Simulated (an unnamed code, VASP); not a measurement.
# Cu2O (Cuprite): VASP beside the unnamed code

Aim: how closely do two programs agree when they are given the same cell, functional and k mesh? The cell is taken from a series of runs on this material, whose earlier steps may have relaxed, scaled, displaced or heated it; both programs get it as it stands.

Main program and level: unnamed code; plane waves, with VASP 6.6.1 beside it; PBE.

## (1) Set-up

Symmetry: Pn-3m, No. 224, cubic system. Conventional cell: a = 4.299 Å, b = 4.299 Å, c = 4.299 Å, α = 90.00°, β = 90.00°, γ = 90.00°. Nearest to Cu lie 2 O at 1.86 Å. Nearest to O lie 4 Cu at 1.86 Å. Farther neighbours and most contacts between anions are not listed.

## (2) VASP: zone-centre phonons, PBE

Second derivatives magnify differences that forces hide, and they need a tight electronic threshold.

Lines of VASP's logs that name or quote its potential files are left out.

Contents of INCAR:

```
SYSTEM = Cu2O
PREC = Accurate
ENCUT = 600
EDIFF = 1E-08
NELM = 120
ISMEAR = 0
SIGMA = 0.01
LREAL = .FALSE.
ALGO = Normal
GGA = PE
NBANDS = 34
LASPH = .TRUE.
LORBIT = 11
LWAVE = .FALSE.
LCHARG = .FALSE.
ISIF = 2
IBRION = 8
GGA_COMPAT = .FALSE.
EFERMI = MIDGAP
KPAR = 2
```

Contents of POSCAR:

```
Cu2O
1.0
    4.2989022267      0.0000000000      0.0000000000
    0.0000000000      4.2989022267      0.0000000000
    0.0000000000      0.0000000000      4.2989022267
Cu O
4 2
Direct
    0.2500000000      0.2500000000      0.2500000000
    0.2500000000      0.7500000000      0.7500000000
    0.7500000000      0.7500000000      0.2500000000
    0.7500000000      0.2500000000      0.7500000000
    1.0000000000      0.0000000000      1.0000000000
    0.5000000000      0.5000000000      0.5000000000
```

Contents of KPOINTS:

```
Automatic mesh
0
Gamma
8 8 8
0 0 0
```

Potentials, in the order of the species: Cu and O (PBE family, release 64).

Command:

```
$ mpirun -np 2 vasp_std
```

Numbers of over 12 decimals in the logs are rounded to 6 here.

What it wrote:

```text
[banner, memory and clock lines left out]
running    2 mpi-ranks, on    1 nodes
 distrk:  each k-point on    1 cores,    2 groups
 distr:  one band on    1 cores,    1 groups

 POSCAR found type information on POSCAR CuO
 POSCAR found :  2 types and       6 ions
 LDA part: xc-table for (Slater+PW92), standard interpolation
 POSCAR, INCAR and KPOINTS ok, starting setup
 FFT: planning ... GRIDC
 FFT: planning ... GRID_SOFT
 FFT: planning ... GRID
 WAVECAR not read
 entering main loop
       N       E                     dE             d eps       ncg     rms          rms(c)
DAV:   1     0.558714437469E+03    0.55871E+03   -0.28072E+04  2380   0.290E+03
DAV:   2     0.682664325391E+02   -0.49045E+03   -0.47561E+03  2394   0.504E+02
DAV:   3    -0.259291877910E+02   -0.94196E+02   -0.90761E+02  3244   0.240E+02
DAV:   4    -0.332658144049E+02   -0.73366E+01   -0.72043E+01  3620   0.719E+01
DAV:   5    -0.333561130976E+02   -0.90299E-01   -0.90170E-01  3262   0.105E+01    0.184E+01
DAV:   6    -0.305571610162E+02    0.27990E+01   -0.62067E+01  3210   0.146E+02    0.126E+01
DAV:   7    -0.272109732221E+02    0.33462E+01   -0.15020E+01  3090   0.957E+01    0.328E+00
DAV:   8    -0.273238073620E+02   -0.11283E+00   -0.19961E+00  2954   0.861E+00    0.161E+00
DAV:   9    -0.273005913281E+02    0.23216E-01   -0.11557E-01  3280   0.456E+00    0.682E-01
DAV:  10    -0.272937241571E+02    0.68672E-02   -0.47694E-02  3252   0.356E+00    0.302E-01
DAV:  11    -0.272924728379E+02    0.12513E-02   -0.91056E-03  3918   0.112E+00    0.850E-02
DAV:  12    -0.272923540921E+02    0.11875E-03   -0.11231E-03  3136   0.343E-01    0.240E-02
DAV:  13    -0.272923656441E+02   -0.11552E-04   -0.16719E-04  3292   0.173E-01    0.957E-03
DAV:  14    -0.272923643902E+02    0.12539E-05   -0.12474E-05  2906   0.760E-02    0.285E-03
DAV:  15    -0.272923643041E+02    0.86113E-07   -0.12018E-06  3374   0.196E-02    0.117E-03
DAV:  16    -0.272923643119E+02   -0.77835E-08   -0.19407E-07  3178   0.452E-03    0.200E-04
DAV:  17    -0.272923643387E+02   -0.26776E-07   -0.58982E-09  1382   0.109E-03    0.219E-04
DAV:  18    -0.272923643453E+02   -0.66311E-08   -0.65403E-09  1318   0.163E-03
   1 F= -.27292364E+02 E0= -.27292364E+02  d E =0.000000E+00
 Linear response reoptimize wavefunctions to high precision
DAV:   1    -0.272923643454E+02   -0.10550E-09   -0.11085E-09  1392   0.326E-04
DAV:   2    -0.272923643455E+02   -0.65484E-10   -0.38729E-10  1292   0.222E-04
 Linear response DOF=           2
 Linear response progress:
  Degree of freedom:   1/  2
       N       E                     dE             d eps       ncg     rms          rms(c)
RMM:   1    -0.247897774268E+00   -0.24790E+00   -0.28537E-01 15627   0.646E+00
RMM:   2    -0.243106794929E+00    0.47910E-02   -0.11987E-02 12961   0.125E+00    0.150E-01
RMM:   3    -0.243521772844E+00   -0.41498E-03   -0.29832E-03 15340   0.349E-01    0.951E-02
RMM:   4    -0.243784735025E+00   -0.26296E-03   -0.33927E-04 15390   0.129E-01    0.139E-02
RMM:   5    -0.243784216564E+00    0.51846E-06   -0.38941E-05 15737   0.280E-02    0.682E-03
RMM:   6    -0.243780228109E+00    0.39885E-05   -0.35827E-07 14417   0.908E-03    0.418E-03
RMM:   7    -0.243785856772E+00   -0.56287E-05    0.10338E-06 13263   0.106E-02    0.268E-03
RMM:   8    -0.243787033508E+00   -0.11767E-05   -0.60573E-07 13087   0.720E-03    0.395E-04
RMM:   9    -0.243783916030E+00    0.31175E-05   -0.13839E-07 16325   0.244E-03    0.284E-04
RMM:  10    -0.243783345586E+00    0.57044E-06   -0.10206E-07 16588   0.731E-04    0.217E-04
RMM:  11    -0.243782721117E+00    0.62447E-06   -0.16603E-07 17188   0.532E-04    0.106E-04
RMM:  12    -0.243782280331E+00    0.44079E-06   -0.57724E-08 16640   0.471E-04    0.368E-05
RMM:  13    -0.243782179512E+00    0.10082E-06   -0.12706E-07 16125   0.405E-04    0.260E-05
RMM:  14    -0.243782076073E+00    0.10344E-06   -0.12250E-07 17374   0.380E-04    0.168E-05
RMM:  15    -0.243781902030E+00    0.17404E-06   -0.88592E-08 18539   0.377E-04    0.374E-06
RMM:  16    -0.243781903960E+00   -0.19300E-08   -0.89170E-08 19028   0.363E-04    0.208E-06
 first order change of Fermi-energy   0.69245E-04
 force on displaced ion       1 direction 1 :  -8.981  -7.327  -7.327
 Linear response progress:
  Degree of freedom:   2/  2
       N       E                     dE             d eps       ncg     rms          rms(c)
RMM:   1    -0.374467075251E+00   -0.37447E+00    0.46621E-01 15368   0.474E+00
RMM:   2    -0.364965025913E+00    0.95020E-02   -0.21212E-02  8134   0.173E+00    0.141E-01
RMM:   3    -0.367139194308E+00   -0.21742E-02   -0.84321E-03  9838   0.599E-01    0.750E-02
RMM:   4    -0.367708897992E+00   -0.56970E-03   -0.98365E-04  8806   0.332E-01    0.821E-02
RMM:   5    -0.368562848439E+00   -0.85395E-03   -0.41724E-04  8785   0.200E-01    0.163E-02
RMM:   6    -0.368608225311E+00   -0.45377E-04   -0.22815E-04 11451   0.735E-02    0.886E-03
RMM:   7    -0.368568218223E+00    0.40007E-04   -0.69054E-06 10770   0.169E-02    0.744E-03
RMM:   8    -0.368563857457E+00    0.43608E-05   -0.16961E-06 11333   0.921E-03    0.135E-03
RMM:   9    -0.368554035837E+00    0.98216E-05   -0.31760E-07 11489   0.320E-03    0.608E-04
RMM:  10    -0.368545368607E+00    0.86672E-05   -0.21253E-07 11223   0.227E-03    0.383E-04
RMM:  11    -0.368545069382E+00    0.29923E-06   -0.21508E-07 10233   0.994E-04    0.178E-04
RMM:  12    -0.368546167365E+00   -0.10980E-05   -0.14778E-07 11912   0.753E-04    0.371E-05
RMM:  13    -0.368546620230E+00   -0.45287E-06   -0.17145E-07 12034   0.626E-04    0.331E-05
RMM:  14    -0.368546509424E+00    0.11081E-06   -0.14106E-07 10869   0.555E-04    0.203E-05
RMM:  15    -0.368546286007E+00    0.22342E-06   -0.13098E-07 12543   0.568E-04    0.417E-06
RMM:  16    -0.368546298685E+00   -0.12678E-07   -0.13687E-07 12619   0.537E-04    0.146E-06
RMM:  17    -0.368546325929E+00   -0.27245E-07   -0.14207E-07 12617   0.531E-04    0.851E-07
RMM:  18    -0.368546321833E+00    0.40958E-08   -0.14048E-07 12401   0.530E-04    0.163E-07
RMM:  19    -0.368546324352E+00   -0.25185E-08   -0.14059E-07 10467   0.529E-04    0.522E-08
 first order change of Fermi-energy   0.17938E-03
 force on displaced ion       5 direction 1 : -16.141  -0.000   0.000
 Linear response finished
```

Hardware: 2 MPI ranks of Intel Xeon Platinum 8488C (Sapphire Rapids), shared host.

OUTCAR, selected parts (step 2):

```text
ion  position               nearest neighbor table
   1  0.250  0.250  0.250-   5 1.86   6 1.86
   2  0.250  0.750  0.750-   5 1.86   6 1.86
   3  0.750  0.750  0.250-   5 1.86   6 1.86
   4  0.750  0.250  0.750-   5 1.86   6 1.86
   5  0.000  0.000  0.000-   1 1.86   2 1.86   3 1.86   4 1.86
   6  0.500  0.500  0.500-   1 1.86   2 1.86   3 1.86   4 1.86

  LATTYP: Found a simple cubic cell.
 ALAT       =     4.2989022267

 Subroutine GETGRP returns: Found 48 space group operations
 (whereof 24 operations were pure point group operations)

The static configuration has the point symmetry T_d .
 The point group associated with its full space group is O_h .

 Found     35 irreducible k-points:

   k-points           NKPTS =     35   k-points in BZ     NKDIM =     35   number of bands    NBANDS=     34

   dimension x,y,z NGX =    36 NGY =   36 NGZ =   36
   dimension x,y,z NGXF=    72 NGYF=   72 NGZF=   72

   ENCUT  =  600.0 eV  44.10 Ry    6.64 a.u.   8.59  8.59  8.59*2*pi/ulx,y,z

   NELECT =      56.0000    total number of electrons

 k-points in reciprocal lattice and weights: Automatic mesh
   0.00000000  0.00000000  0.00000000       0.002
   0.12500000  0.00000000  0.00000000       0.012
   0.25000000  0.00000000  0.00000000       0.012
   0.37500000  0.00000000  0.00000000       0.012
   0.50000000  0.00000000  0.00000000       0.006
   0.12500000  0.12500000  0.00000000       0.023
   0.25000000  0.12500000  0.00000000       0.047
   0.37500000  0.12500000  0.00000000       0.047
   0.50000000  0.12500000  0.00000000       0.023
[...]
0.50000000  0.50000000  0.37500000       0.012
   0.50000000  0.50000000  0.50000000       0.002

 average (electrostatic) potential at core
       1 -66.2663       2 -66.2663       3 -66.2663       4 -66.2663       5 -72.1701
       6 -72.1701

  Total        0.3199347      0.3199347      0.3199347      0.0000000      0.0000000      0.0000000
  in kB        6.4520724      6.4520724      6.4520724      0.0000000      0.0000000      0.0000000
  external PRESSURE =       6.4520724 kB  Pullay stress =       0.0000000 kB

  energy-cutoff  :      600.00
  volume of cell :       79.45
[...]
1.07473      3.22418      3.22418         0.000000      0.000000     -0.000000
      3.22418      3.22418      1.07473         0.000000     -0.000000      0.000000
      3.22418      1.07473      3.22418        -0.000000     -0.000000      0.000000
      0.00000      0.00000      0.00000         0.000000     -0.000000     -0.000000
      2.14945      2.14945      2.14945         0.000000     -0.000000     -0.000000
 -----------------------------------------------------------------------------------
    total drift:                                0.000000      0.000000      0.000000

 Eigenvectors and eigenvalues of the dynamical matrix
 ----------------------------------------------------

   1 f  =   18.479287 THz   116.108785 2PiTHz  616.402665 cm-1    76.424156 meV
             X         Y         Z           dx          dy          dz
      1.074726  1.074726  1.074726    -0.127836   -0.127836   -0.155796
      1.074726  3.224177  3.224177     0.127836   -0.127836   -0.155796
      3.224177  3.224177  1.074726     0.127836    0.127836   -0.155796
      3.224177  1.074726  3.224177    -0.127836    0.127836   -0.155796
      0.000000  0.000000  0.000000    -0.000000    0.000000    0.621359
      2.149451  2.149451  2.149451    -0.000000    0.000000    0.621359

   2 f  =   18.479287 THz   116.108785 2PiTHz  616.402665 cm-1    76.424156 meV
             X         Y         Z           dx          dy          dz
      1.074726  1.074726  1.074726     0.175516    0.152799    0.147975
      1.074726  3.224177  3.224177     0.131403   -0.099038   -0.103862
      3.224177  3.224177  1.074726     0.175516    0.152799   -0.147975
      3.224177  1.074726  3.224177     0.131403   -0.099038    0.103862
      0.000000  0.000000  0.000000    -0.612041   -0.107208    0.000000
      2.149451  2.149451  2.149451    -0.612041   -0.107208    0.000000

   3 f  =   18.479287 THz   116.108785 2PiTHz  616.402665 cm-1    76.424156 meV
             X         Y         Z           dx          dy          dz
      1.074726  1.074726  1.074726    -0.099038   -0.131403   -0.103862
      1.074726  3.224177  3.224177     0.152799   -0.175516   -0.147975
      3.224177  3.224177  1.074726    -0.099038   -0.131403    0.103862
      3.224177  1.074726  3.224177     0.152799   -0.175516    0.147975
      0.000000  0.000000  0.000000    -0.107208    0.612041   -0.000000
      2.149451  2.149451  2.149451    -0.107208    0.612041   -0.000000

   4 f  =   15.074131 THz    94.713559 2PiTHz  502.818891 cm-1    62.341569 meV
             X         Y         Z           dx          dy          dz
      1.074726  1.074726  1.074726    -0.000000   -0.000000   -0.000000
      1.074726  3.224177  3.224177    -0.000000    0.000000    0.000000
      3.224177  3.224177  1.074726    -0.000000    0.000000    0.000000
      3.224177  1.074726  3.224177     0.000000   -0.000000   -0.000000
      0.000000  0.000000  0.000000    -0.303295   -0.638431    0.020448
      2.149451  2.149451  2.149451     0.303295    0.638431   -0.020448

   5 f  =   15.074131 THz    94.713559 2PiTHz  502.818891 cm-1    62.341569 meV
             X         Y         Z           dx          dy          dz
      1.074726  1.074726  1.074726    -0.000000   -0.000000   -0.000000
      1.074726  3.224177  3.224177     0.000000   -0.000000   -0.000000
      3.224177  3.224177  1.074726     0.000000    0.000000   -0.000000
      3.224177  1.074726  3.224177    -0.000000    0.000000   -0.000000
      0.000000  0.000000  0.000000    -0.011067   -0.017380   -0.706807
      2.149451  2.149451  2.149451     0.011067    0.017380    0.706807

   6 f  =   15.074131 THz    94.713559 2PiTHz  502.818891 cm-1    62.341569 meV
             X         Y         Z           dx          dy          dz
      1.074726  1.074726  1.074726    -0.000000   -0.000000   -0.000000
      1.074726  3.224177  3.224177    -0.000000    0.000000   -0.000000
      3.224177  3.224177  1.074726    -0.000000    0.000000    0.000000
      3.224177  1.074726  3.224177    -0.000000   -0.000000   -0.000000
      0.000000  0.000000  0.000000    -0.638662    0.303486    0.002537
      2.149451  2.149451  2.149451     0.638662   -0.303486   -0.002537

   7 f  =   10.264918 THz    64.496385 2PiTHz  342.400822 cm-1    42.452272 meV
             X         Y         Z           dx          dy          dz
      1.074726  1.074726  1.074726    -0.288675   -0.288675   -0.288675
      1.074726  3.224177  3.224177    -0.288675    0.288675    0.288675
      3.224177  3.224177  1.074726     0.288675    0.288675   -0.288675
      3.224177  1.074726  3.224177     0.288675   -0.288675    0.288675
      0.000000  0.000000  0.000000     0.000000    0.000000    0.000000
      2.149451  2.149451  2.149451    -0.000000   -0.000000    0.000000

   8 f  =    4.333308 THz    27.226975 2PiTHz  144.543587 cm-1    17.921113 meV
             X         Y         Z           dx          dy          dz
      1.074726  1.074726  1.074726     0.307160    0.329521   -0.085482
      1.074726  3.224177  3.224177    -0.305926    0.336310   -0.078693
      3.224177  3.224177  1.074726    -0.350558   -0.328198   -0.034060
      3.224177  1.074726  3.224177     0.351792   -0.321409   -0.040849
      0.000000  0.000000  0.000000    -0.002484   -0.016331    0.240659
      2.149451  2.149451  2.149451    -0.002484   -0.016331    0.240659

   9 f  =    4.333308 THz    27.226975 2PiTHz  144.543587 cm-1    17.921113 meV
             X         Y         Z           dx          dy          dz
      1.074726  1.074726  1.074726     0.174286    0.237267    0.459516
      1.074726  3.224177  3.224177    -0.268037   -0.278551   -0.056302
      3.224177  3.224177  1.074726     0.141192    0.204173   -0.465531
      3.224177  1.074726  3.224177    -0.234943   -0.311645    0.050287
      0.000000  0.000000  0.000000     0.188738    0.149737    0.012109
      2.149451  2.149451  2.149451     0.188738    0.149737    0.012109

  10 f  =    4.333308 THz    27.226975 2PiTHz  144.543587 cm-1    17.921113 meV
             X         Y         Z           dx          dy          dz
      1.074726  1.074726  1.074726     0.310133   -0.236697    0.049429
      1.074726  3.224177  3.224177    -0.235522    0.173811    0.459938
      3.224177  3.224177  1.074726     0.279426   -0.267404   -0.055010
      3.224177  1.074726  3.224177    -0.204815    0.143104   -0.465519
      0.000000  0.000000  0.000000    -0.150205    0.188420    0.011236
      2.149451  2.149451  2.149451    -0.150205    0.188420    0.011236

  11 f  =    2.533036 THz    15.915537 2PiTHz   84.493001 cm-1    10.475792 meV
             X         Y         Z           dx          dy          dz
      1.074726  1.074726  1.074726     0.407048   -0.230613   -0.176436
      1.074726  3.224177  3.224177     0.407048    0.230613    0.176436
      3.224177  3.224177  1.074726    -0.407048    0.230613   -0.176436
      3.224177  1.074726  3.224177    -0.407048   -0.230613    0.176436
      0.000000  0.000000  0.000000    -0.000000   -0.000000   -0.000000
      2.149451  2.149451  2.149451    -0.000000   -0.000000   -0.000000

  12 f  =    2.533036 THz    15.915537 2PiTHz   84.493001 cm-1    10.475792 meV
             X         Y         Z           dx          dy          dz
      1.074726  1.074726  1.074726     0.031279    0.336875   -0.368154
      1.074726  3.224177  3.224177     0.031279   -0.336875    0.368154
      3.224177  3.224177  1.074726    -0.031279   -0.336875   -0.368154
      3.224177  1.074726  3.224177    -0.031279    0.336875    0.368154
      0.000000  0.000000  0.000000     0.000000   -0.000000    0.000000
      2.149451  2.149451  2.149451     0.000000   -0.000000    0.000000

  13 f  =    2.091011 THz    13.138211 2PiTHz   69.748625 cm-1     8.647723 meV
             X         Y         Z           dx          dy          dz
      1.074726  1.074726  1.074726    -0.240378    0.330238   -0.089860
      1.074726  3.224177  3.224177     0.240378   -0.248034    0.488412
      3.224177  3.224177  1.074726    -0.158174    0.248034    0.089860
      3.224177  1.074726  3.224177     0.158174   -0.330238   -0.488412
      0.000000  0.000000  0.000000    -0.000000    0.000000   -0.000000
      2.149451  2.149451  2.149451    -0.000000    0.000000   -0.000000
    [... 43 further lines ...]
      0.000000  0.000000  0.000000    -0.001503    0.039982    0.232641
      2.149451  2.149451  2.149451    -0.001503    0.039982    0.232641

 ELASTIC MODULI CONTR FROM IONIC RELAXATION (kBar)
 Direction    XX          YY          ZZ          XY          YZ          ZX
 --------------------------------------------------------------------------------
 XX          -0.0000      0.0000      0.0000     -0.0000     -0.0000      0.0000
 YY           0.0000     -0.0000      0.0000     -0.0000     -0.0000      0.0000
 ZZ           0.0000      0.0000     -0.0000      0.0000     -0.0000      0.0000
 XY          -0.0000     -0.0000      0.0000   -574.5857      0.0000     -0.0000
 YZ          -0.0000     -0.0000     -0.0000      0.0000   -574.5857      0.0000
 ZX           0.0000      0.0000      0.0000     -0.0000      0.0000   -574.5857
 --------------------------------------------------------------------------------
```

(Part 1 of 2 ends here.)

[Lines on the potential files, build, host, timing and source positions are cut from VASP's logs without a mark.]

[Logs are printed without paths, hosts, clocks, repeated set-up lines and the standing remarks that a program may print on its own settings, such as how far it seeks lower states.]

[Hosts, paths, dates, database ids (printed as entryN), source tags and the programs' standing remarks are cut or masked in the printed files.]

[VASP runs that did not converge can be left out without a line of their own.]
